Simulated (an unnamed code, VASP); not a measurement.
**HfN in two plane-wave programs**

Wanted: the spread between two codes on one cell, functional and k mesh. The cell is taken from a series of runs on this material, whose earlier steps may have relaxed, scaled, displaced or heated it; both programs get it as it stands.

Method: plane waves, with VASP 6.6.1 beside it; PBEsol, in the unnamed code.

### 1. The starting structure

The structure is orthorhombic, space group Immm (No. 71). Conventional cell: a = 3.168 Å, b = 3.215 Å, c = 4.497 Å, α = 90.00°, β = 90.00°, γ = 90.00°. Nearest to N lie 6 Hf at 2.25 to 2.26 Å. Nearest to Hf lie 6 N at 2.25 to 2.26 Å. Farther neighbours and most contacts between anions are not listed.

### 2. The unnamed code: zone-centre phonons, PBEsol

The unnamed code runs on its PAW soft_1 files.

Second derivatives magnify differences that forces hide, and they need a tight electronic threshold.

File input.yaml:

```yaml
crystal:
  lattice:
    - [0.016521353, 2.256801287, 2.248697029]
    - [2.256801287, 0.016521353, 2.248697029]
    - [2.27332264, 2.27332264, 0.0]
  atoms:
    - { symbol: "N", position: [0.5, 0.5, 0.5] }
    - { symbol: Hf, position: [0.0, 0.0, 0.0] }
kpoints:
  mp_grid: { grid: [16, 16, 16] }
hamiltonian:
  xc: pbesol
  pseudopotentials: { kind: paw, paw: { folder: soft_1 }, xc_functional: pbe }
scf:
  occupations: { method: methfessel_paxton, width: 0.2 }
output:
  eigenvalues: true
phonons:
  method: dfpt
```

Launch:

```bash
$ dft run input.yaml --threads 4 --pin off --max-ram 10240MiB --backend cpu --events-out ev --progress --plain --runs-dir out
```

Numbers of over 12 decimals in the logs are rounded to 6 here.

The program printed:

```text
zone centre: on kpoints.mp_grid the ground state, and the responses unless they are solved on pairs of k-points, stand on 1098 of the mesh's 4096 k-points, reduced under 4 symmetry operations, with k and −k counted as one. Each operation leaves every solved displacement unchanged or reverses it
Engine: dft, x86_64-unknown-linux-gnu
Pseudopotentials: kind: paw
Pseudopotential: N, paw, valence charge 5, recommended cutoff 420 eV (normal), soft_1/N.paw
Pseudopotential: Hf, paw, valence charge 26, recommended cutoff 420 eV (normal), soft_1/Hf.paw
Functional definition: PBEsol
  exchange = pbesol_x
  correlation = pbesol_c
Crystal: 2 atoms, lattice volume = 22.905 Å³
Basis set: ecut = 420 eV, 459 PW (Γ), exchange–correlation on 48×48×48 points (8 copies of the dense FFT grid, shifted against one another)
Bands: 20, of which v1, the nominal top of the filled ones, is band 16 counted from 1 (15 counted from 0)
Symmetry: 8 space group operations
k-points: 1098 of 4096 (irreducible under 4 space group operations)
Non-local potential: N, projectors of the file, l = 0: 2, l = 1: 2, l = 2: 1
Non-local potential: Hf, projectors of the file, l = 0: 3, l = 1: 2, l = 2: 2, l = 3: 3
PAW form: soft (Blöchl's): semilocal exchange-correlation on the pseudo side does not see the compensation charge
PAW frozen core: N, regenerated for the run's functional, and the local potential with it (the file was generated under x = pbe(κ = 0.804, μ = 0.219515), c = pbe(β = 0.066725))
PAW frozen core: Hf, regenerated for the run's functional, and the local potential with it (the file was generated under x = pbe(κ = 0.804, μ = 0.219515), c = pbe(β = 0.066725))
PAW one-centre angular grid: N, 110 points (default); XC on 64 Gauss nodes
PAW one-centre angular grid: Hf, 590 points (default); XC on 64 Gauss nodes
Initial density: superposition of atomic densities (chi_scale 0.1, normalization cell, long waves kept (reshape's long-wave potential 0.00 eV rms))
Initial wavefunctions: pseudopotential atomic-orbital guess
Functional: x = pbesol(κ = 0.804, μ = 0.123457), c = pbesol(β = 0.046)
SCF iter   1: F=—  HF=-15981.046881 eV  |F-HF|=—  |Δ(HF+E_count)|=         —  Δρ=4.64e-2  dr2=2.49e-1  ethr=3.10e-3  ⟨swp⟩=4.8  Hψ=93730  notcnv=0
preconditioner: auto → Kerker (q_TF=auto, 2.869 Å⁻¹)  [metal: Δε(μ)=0.013 eV  Ē_g=19.071 eV  σ=0.200 eV  W_gap=0.06  n_scr=14 (ndim 8)  ℏωp=41.8 eV  f_vac=0.000  D(μ)=0.56/eV (n_scr^D=0)]
SCF iter   2: F=—  HF=-15981.029308 eV  |F-HF|=—  |Δ(HF+E_count)|=   1.76e-2  S|Δr|=    0.00e0  Δρ=2.85e-2  dr2=7.88e-2  ethr=8.05e-4  ⟨swp⟩=1.2  Hψ=31020  notcnv=0
SCF iter   3: F=—  HF=-15981.021808 eV  |F-HF|=—  |Δ(HF+E_count)|=   7.50e-3  S|Δr|=    0.00e0  Δρ=5.61e-3  dr2=7.27e-3  ethr=2.54e-4  ⟨swp⟩=1.0  Hψ=21700  notcnv=0
SCF iter   4: F=—  HF=-15981.020522 eV  |F-HF|=—  |Δ(HF+E_count)|=   1.29e-3  S|Δr|=    0.00e0  Δρ=1.47e-3  dr2=2.79e-4  ethr=2.34e-5  ⟨swp⟩=2.0  Hψ=24749  notcnv=0
SCF iter   5: F=—  HF=-15981.020707 eV  |F-HF|=—  |Δ(HF+E_count)|=   1.85e-4  S|Δr|=    0.00e0  Δρ=8.94e-4  dr2=1.11e-4  ethr=8.99e-7  ⟨swp⟩=2.3  Hψ=40240  notcnv=0
SCF iter   6: F=—  HF=-15981.020555 eV  |F-HF|=—  |Δ(HF+E_count)|=   1.51e-4  S|Δr|=    0.00e0  Δρ=1.63e-4  dr2=4.09e-6  ethr=3.60e-7  ⟨swp⟩=2.6  Hψ=40232  notcnv=0
SCF iter   7: F=—  HF=-15981.020554 eV  |F-HF|=—  |Δ(HF+E_count)|=   6.94e-7  S|Δr|=    0.00e0  Δρ=3.94e-5  dr2=2.85e-7  ethr=1.32e-8  ⟨swp⟩=2.6  Hψ=35556  notcnv=0
SCF iter   8: F=—  HF=-15981.020555 eV  |F-HF|=—  |Δ(HF+E_count)|=   7.60e-7  S|Δr|=    0.00e0  Δρ=1.08e-5  dr2=2.47e-8  ethr=9.19e-10  ⟨swp⟩=2.5  Hψ=38713  notcnv=0
SCF iter   9: F=—  HF=-15981.020555 eV  |F-HF|=—  |Δ(HF+E_count)|=  6.40e-10  S|Δr|=    0.00e0  Δρ=2.08e-6  dr2=7.92e-10  ethr=7.97e-11  ⟨swp⟩=2.4  Hψ=37578  notcnv=0
SCF iter  10: F=—  HF=-15981.020555 eV  |F-HF|=—  |Δ(HF+E_count)|=  2.18e-10  S|Δr|=    0.00e0  Δρ=3.38e-7  dr2=2.53e-11  ethr=2.56e-12  ⟨swp⟩=2.3  Hψ=40397  notcnv=0
SCF iter  11: F=-15981.020555 eV  HF=-15981.020555 eV  |F-HF|=9.09e-12  |Δ(HF+E_count)|=    0.00e0  S|Δr|=    0.00e0  Δρ=6.05e-8  dr2=7.22e-13  ethr=1.00e-12  ⟨swp⟩=8.2  Hψ=127366  notcnv=0
SCF 1 converged in 11 iterations: F = -15981.020555 eV  dr2 = 7.22e-13
  greatest PAW one-centre occupation: 0.998 electrons in one spin orbital (limit 2), on the Hf atom at site 1 (counted from 0), in its partial waves of l = 0
DFPT response loops at Γ: preconditioner auto → Kerker (q_TF=auto, 2.869 Å⁻¹) (partly filled bands, converged f_vac=0.000); β = 1.00, the filter's whole step (`scf.mixing.beta` (0.50) is not read by the response loops under this deck's `scf.mixing.preconditioner`; to damp them name `kerker` or `kerker_dos`, under which they read `scf.mixing.beta`, and type it under 1.00, their step now; both keys bind the ground state too); Broyden in place of MSR1
SCF converged after 11 iterations
Stability not checked: this state was not tested for a lower state beside it, because cold or Methfessel-Paxton smearing, or corrected tetrahedra, fill the levels in a way that the test cannot read (fill_not_monotonic; see scf.lower_state_search)
Free energy (F): -15981.020555 eV
Harris-Foulkes:  -15981.020555 eV  (|F-HF|=9.09e-12)
Internal energy: -15981.020595 eV  (E = F + TS)
E sigma→0 (E₀):  -15981.020565 eV
Entropy (-TS):   0.000040 eV (0.020 meV/atom)
Fermi energy:    22.152844 eV
--- Per-component energies (eV) ---
  E_band       = 130.223788
  E_kinetic    = 539.251275
  E_local      = -5930.825766  (includes V_loc(G=0)·N_el)
  E_nonlocal   = 102.897037
  E_hartree    = 2917.611828
  E_xc         = -324.930616
  E_vxc        = -331.679672  (∫ρ·V_xc dr)
  E_paw        = -7700.854117  (= ΣΔE_a)
  E_vpaw       = -84.643692  (= ΣTr[D̂ρ^β])
  E_aug_tail   = 0.000994  (compensation charges beyond the density's cutoff)
  E_ewald      = -5585.450387
  E_core_change = 1.279155  (= ΣΔE_core)
  E_smearing   = 0.000040  (= −TS)
  E_closure    = -0.000000  (closes the sum)
  Σ components = -15981.020555   (vs F -15981.020555, Δ=0.00e0)
--- Band table (eV; the first three rows and the last of 1098) ---
  k-point 0: bands = [... 12 lower, 19.2078, 19.2629, 19.2835, 21.6253, 21.7705, 21.8570, 23.9669, 24.0644]
  k-point 1: bands = [... 12 lower, 18.7961, 18.9950, 19.0378, 21.7750, 21.9144, 21.9960, 24.2500, 24.3746]
  k-point 2: bands = [... 12 lower, 17.8632, 18.4152, 18.4714, 22.0550, 22.2457, 22.3571, 24.9814, 25.1766]
  k-point 1097: bands = [... 12 lower, 16.7613, 18.2534, 18.4748, 18.5864, 26.2572, 27.7213, 27.7329, 27.8022]
--- Phonons (Γ-DFPT): 4 representative perturbations + reference, on 1098 of 4096 k-points (Σ response iterations 12) ---
  k mesh reduced under 4 symmetry operations, with k and −k counted as one. Each operation leaves every solved displacement unchanged or reverses it
  ASR residual: 1.943e-5 → 0.000e0 eV/Å²; symmetrization residual: 2.085e-6 eV/Å²
  ASR residual per site (eV/Å²): 1.52e-5 1.94e-5
  Γ frequencies (cm⁻¹): 0.00 0.00 0.00 492.88 496.58 504.66
  non-analytic LO–TO correction: not included (Born effective charges unavailable; polar crystals: no LO–TO splitting at Γ)
```

It took 39 s on 4 threads of AMD EPYC 9R14 (Zen 4), shared host; peak memory 1.8 GiB.

The column dr2 measures how far the density is from self-consistency, as an energy; F and HF (Harris–Foulkes) agree once it is small.

(Continued in part 2 of 2.)

[Lines on the potential files, build, host, timing and source positions are cut from VASP's logs without a mark.]

[Logs are printed without paths, hosts, clocks, repeated set-up lines and the standing remarks that a program may print on its own settings, such as how far it seeks lower states.]

[Hosts, paths, dates, database ids (printed as entryN), source tags and the programs' standing remarks are cut or masked in the printed files.]

[VASP runs that did not converge can be left out without a line of their own.]
